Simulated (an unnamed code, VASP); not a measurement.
# HfO2 in two plane-wave programs

Wanted: the spread between two codes on one cell, functional and k mesh. The cell is taken from a series of runs on this material, whose earlier steps may have relaxed, scaled, displaced or heated it; both programs get it as it stands.

Program: the unnamed code. Level of theory: plane waves, with VASP 6.6.1 beside it; PBEsol. Results are calculated unless marked as measured.

### 1. Starting point

Symmetry: R-3m, No. 166, trigonal system. Conventional cell: a = 3.710 Å, b = 3.710 Å, c = 8.342 Å, α = 90.00°, β = 90.00°, γ = 120.00°. Nearest to O lie 4 Hf at 2.13 to 2.24 Å. Nearest to Hf lie 8 O at 2.13 to 2.24 Å. Farther neighbours and most contacts between anions are not listed.

### 2. The unnamed code: zone-centre phonons, PBEsol, pair 1

The unnamed code runs on its PAW soft_1 files.

Second derivatives magnify differences that forces hide, and they need a tight electronic threshold.

The input, input.yaml:

```yaml
crystal:
  lattice:
    - [-0.1434185708, 2.4797260605, 2.4797260605]
    - [2.4797260605, -0.1434185708, 2.4797260605]
    - [2.4797260605, 2.4797260605, -0.1434185708]
  atoms:
    - { symbol: O, position: [0.2551869709, 0.2551869709, 0.2551869709] }
    - { symbol: O, position: [0.7448130291, 0.7448130291, 0.7448130291] }
    - { symbol: Hf, position: [0.0, 0.0, 0.0] }
kpoints:
  mp_grid: { grid: [8, 8, 8] }
hamiltonian:
  xc: pbesol
  pseudopotentials: { kind: paw, paw: { folder: soft_1 }, xc_functional: pbe }
scf:
  occupations: { method: fixed }
output:
  eigenvalues: true
phonons:
  method: dfpt
  dielectric: true
  rigid_motions: translations
```

Started as:

```
$ dft run input.yaml --threads 4 --pin off --max-ram 10240MiB --backend cpu --events-out ev --progress --plain --runs-dir out
```

Numbers of over 12 decimals in the logs are rounded to 6 here.

What it wrote:

```text
Engine: dft, x86_64-unknown-linux-gnu
Pseudopotentials: kind: paw
Pseudopotential: O, paw, valence charge 6, recommended cutoff 420 eV (normal), soft_1/O.paw
Pseudopotential: Hf, paw, valence charge 26, recommended cutoff 420 eV (normal), soft_1/Hf.paw
Functional definition: PBEsol
  exchange = pbesol_x
  correlation = pbesol_c
Crystal: 3 atoms, lattice volume = 33.139 Å³
Basis set: ecut = 420 eV, 663 PW (Γ), exchange–correlation on 48×48×48 points (8 copies of the dense FFT grid, shifted against one another)
Bands: 23, of which v1, the nominal top of the filled ones, is band 19 counted from 1 (18 counted from 0)
Symmetry: 12 space group operations
k-points: 150 of 512 (irreducible under 2 space group operations, time reversal used)
Non-local potential: O, projectors of the file, l = 0: 2, l = 1: 2, l = 2: 1
Non-local potential: Hf, projectors of the file, l = 0: 3, l = 1: 2, l = 2: 2, l = 3: 3
PAW form: soft (Blöchl's): semilocal exchange-correlation on the pseudo side does not see the compensation charge
PAW frozen core: O, regenerated for the run's functional, and the local potential with it (the file was generated under x = pbe(κ = 0.804, μ = 0.219515), c = pbe(β = 0.066725))
PAW frozen core: Hf, regenerated for the run's functional, and the local potential with it (the file was generated under x = pbe(κ = 0.804, μ = 0.219515), c = pbe(β = 0.066725))
PAW one-centre angular grid: O, 110 points (default); XC on 64 Gauss nodes
PAW one-centre angular grid: Hf, 590 points (default); XC on 64 Gauss nodes
Initial density: superposition of atomic densities (chi_scale 0.1, normalization cell, long waves kept (reshape's long-wave potential 0.00 eV rms))
Initial wavefunctions: pseudopotential atomic-orbital guess
Functional: x = pbesol(κ = 0.804, μ = 0.123457), c = pbesol(β = 0.046)
SCF iter   1: F=—  HF=-16726.359336 eV  |F-HF|=—  |Δ(HF+E_count)|=         —  Δρ=9.14e-2  dr2=2.03e0  ethr=3.10e-3  ⟨swp⟩=4.0  Hψ=11340  notcnv=0  defer=288
preconditioner: auto → none  [insulator: Δε(μ)=2.916 eV  Ē_g=19.069 eV  n_scr=14 (ndim 8)  ℏωp=38.7 eV  f_vac=0.003  ε∞_Penn≈5.1]
SCF iter   2: F=—  HF=-16725.882630 eV  |F-HF|=—  |Δ(HF+E_count)|=   4.77e-1  Δρ=4.19e-2  dr2=5.37e-1  ethr=3.10e-3  ⟨swp⟩=2.1  Hψ=8121  notcnv=0  defer=264
SCF iter   3: F=—  HF=-16725.765621 eV  |F-HF|=—  |Δ(HF+E_count)|=   1.17e-1  Δρ=2.61e-2  dr2=1.12e-1  ethr=1.41e-3  ⟨swp⟩=2.0  Hψ=5994  notcnv=0  defer=300
SCF iter   4: F=—  HF=-16725.757640 eV  |F-HF|=—  |Δ(HF+E_count)|=   7.98e-3  Δρ=1.04e-2  dr2=1.74e-2  ethr=2.94e-4  ⟨swp⟩=2.0  Hψ=4815  notcnv=0  defer=300
SCF iter   5: F=—  HF=-16725.758521 eV  |F-HF|=—  |Δ(HF+E_count)|=   8.81e-4  Δρ=3.56e-3  dr2=1.68e-3  ethr=4.58e-5  ⟨swp⟩=2.0  Hψ=6620  notcnv=0  defer=300
SCF iter   6: F=—  HF=-16725.758690 eV  |F-HF|=—  |Δ(HF+E_count)|=   1.70e-4  Δρ=4.95e-4  dr2=2.94e-5  ethr=4.43e-6  ⟨swp⟩=2.0  Hψ=5701  notcnv=0  defer=300
SCF iter   7: F=—  HF=-16725.758713 eV  |F-HF|=—  |Δ(HF+E_count)|=   2.26e-5  Δρ=4.88e-5  dr2=3.91e-7  ethr=7.74e-8  ⟨swp⟩=2.7  Hψ=6495  notcnv=0  defer=11
SCF iter   8: F=—  HF=-16725.758712 eV  |F-HF|=—  |Δ(HF+E_count)|=   9.95e-7  Δρ=6.99e-6  dr2=7.34e-9  ethr=1.03e-9  ⟨swp⟩=2.5  Hψ=5571  notcnv=0  defer=2
SCF iter   9: F=—  HF=-16725.758712 eV  |F-HF|=—  |Δ(HF+E_count)|=   2.61e-9  Δρ=1.50e-6  dr2=2.74e-10  ethr=1.93e-11  ⟨swp⟩=2.5  Hψ=6125  notcnv=0  defer=2
SCF iter  10: F=-16725.758712 eV  HF=-16725.758712 eV  |F-HF|=7.28e-12  |Δ(HF+E_count)|=  3.53e-10  Δρ=9.33e-8  dr2=1.11e-12  ethr=1.00e-12  ⟨swp⟩=8.0  Hψ=22328  notcnv=0
SCF 1 converged in 10 iterations: F = -16725.758712 eV  dr2 = 1.11e-12
  greatest PAW one-centre occupation: 0.999 electrons in one spin orbital (limit 2), on the Hf atom at site 2 (counted from 0), in its partial waves of l = 3
NSCF: frozen V_eff on 5 k-points
DFPT response loops at Γ: preconditioner auto → none (the input reference at scf.mixing.eps_inf says where Resta's filter doesn't serve); β = 0.50; Broyden in place of MSR1
SCF converged after 10 iterations
Free energy (F): -16725.758712 eV
Harris-Foulkes:  -16725.758712 eV  (|F-HF|=7.28e-12)
Internal energy: -16725.758712 eV  (E = F + TS)
E sigma→0 (E₀):  -16725.758712 eV
Fermi energy:    14.322992 eV
--- Per-component energies (eV) ---
  E_band       = -11.747358
  E_kinetic    = 739.723060
  E_local      = -7033.182340  (includes V_loc(G=0)·N_el)
  E_nonlocal   = 175.839005
  E_hartree    = 3345.751389
  E_xc         = -405.204855
  E_vxc        = -435.180383  (∫ρ·V_xc dr)
  E_paw        = -7891.816217  (= ΣΔE_a)
  E_vpaw       = -150.451143  (= ΣTr[D̂ρ^β])
  E_aug_tail   = 0.001752  (compensation charges beyond the density's cutoff)
  E_ewald      = -5658.192139
  E_core_change = 1.321632  (= ΣΔE_core)
  E_smearing   = -0.000000  (= −TS)
  E_closure    = 0.000000  (closes the sum)
  Σ components = -16725.758712   (vs F -16725.758712, Δ=0.00e0)
--- Band table (eV; the first three rows and the last of 150) ---
  k-point 0: bands = [... 15 lower, 9.2344, 13.6143, 13.7805, 13.7805, 18.1002, 18.1002, 19.7979, 24.2721]
  k-point 1: bands = [... 15 lower, 9.4201, 13.2561, 13.4427, 13.4830, 18.3103, 18.4058, 20.4136, 23.5814]
  k-point 2: bands = [... 15 lower, 10.3072, 12.3435, 12.8919, 13.0195, 18.5695, 18.9331, 21.1476, 22.9536]
  k-point 149: bands = [... 15 lower, 11.1466, 11.5826, 12.5402, 12.5402, 19.0184, 19.0184, 21.8970, 23.3143]
--- Phonons (Γ-DFPT): 2 representative perturbations + reference, on 150 of 512 k-points (Σ response iterations 9) ---
  k mesh reduced under 2 symmetry operations, with k and −k counted as one. Each operation leaves every solved perturbation unchanged. A smaller set is not considered because the run solves the response to a homogeneous field
  ASR residual: 1.873e-5 → 0.000e0 eV/Å²; symmetrization residual: 5.753e-7 eV/Å²
  ASR residual per site (eV/Å²): 2.34e-6 2.34e-6 1.87e-5
  Γ frequencies (cm⁻¹): 0.00 0.00 0.00 159.57 159.57 273.87 546.77 546.77 567.76
  ε∞ (high-frequency dielectric tensor):
        5.423078     0.050857     0.050857
        0.050857     5.423078     0.050857
        0.050857     0.050857     5.423078
  ε⁰ (static dielectric tensor: ions relaxed, cell fixed):
       55.759114   -12.938540   -12.938540
      -12.938540    55.759114   -12.938540
      -12.938540   -12.938540    55.759114
  ε⁰ − ε∞ (ionic part):
       50.336036   -12.989397   -12.989397
      -12.989397    50.336036   -12.989397
      -12.989397   -12.989397    50.336036
  softest optical mode at Γ: 159.57 cm⁻¹; the repairs (sum rule, projections) moved no ω² at Γ by more than (0.37 cm⁻¹)²
  Born effective charges Z* (e; rows j = field, columns β = displacement):
    site 0:
        -2.77232   -0.05832   -0.05832
        -0.05832   -2.77232   -0.05832
        -0.05832   -0.05832   -2.77232
    site 1:
        -2.77232   -0.05832   -0.05832
        -0.05832   -2.77232   -0.05832
        -0.05832   -0.05832   -2.77232
    site 2:
         5.54464    0.11665    0.11665
         0.11665    5.54464    0.11665
         0.11665    0.11665    5.54464
  Z* charge neutrality: 4.028e-7 e pre-enforcement
  k-mesh period / interband length: 28.1 Å / 1.40 Å = 20.12 at k = (0.0000, 0.0000, 0.0000), direct gap 4.320 eV — 14 or more, which is no proof of convergence
  optical modes at Γ without the LO–TO term, one row a degenerate level:
      ω (cm⁻¹)  modes    IR ((D/Å)²/amu)
        159.57      2            50.1028
        273.87      1            28.3857
        546.77      2             0.0000
        567.76      1             0.0000
  optical modes at Γ + LO–TO along q̂ = [1.0000, 0.0000, 0.0000]:
      ω (cm⁻¹)  modes    IR ((D/Å)²/amu)
        159.57      1            25.0514
        234.93      1            26.9203
[...]
optical modes at Γ + LO–TO along q̂ = [0.0000, 1.0000, 0.0000]:
      ω (cm⁻¹)  modes    IR ((D/Å)²/amu)
[...]
546.77      2             0.0000
        567.76      1             0.0000
        596.47      1            26.5168
  optical modes at Γ + LO–TO along q̂ = [0.0000, 0.0000, 1.0000]:
      ω (cm⁻¹)  modes    IR ((D/Å)²/amu)
        159.57      1            25.0514
        234.93      1            26.9203
        546.77      2             0.0000
        567.76      1             0.0000
        596.47      1            26.5168
```

It took 11 s on 4 threads of Intel Xeon Platinum 8559C (Emerald Rapids), shared host; peak memory 0.77 GiB.

The column dr2 measures how far the density is from self-consistency, as an energy; F and HF (Harris–Foulkes) agree once it is small.

(Continued in part 2 of 3.)

[Lines on the potential files, build, host, timing and source positions are cut from VASP's logs without a mark.]

[Logs are printed without paths, hosts, clocks, repeated set-up lines and the standing remarks that a program may print on its own settings, such as how far it seeks lower states.]

[Hosts, paths, dates, database ids (printed as entryN), source tags and the programs' standing remarks are cut or masked in the printed files.]

[VASP runs that did not converge can be left out without a line of their own.]
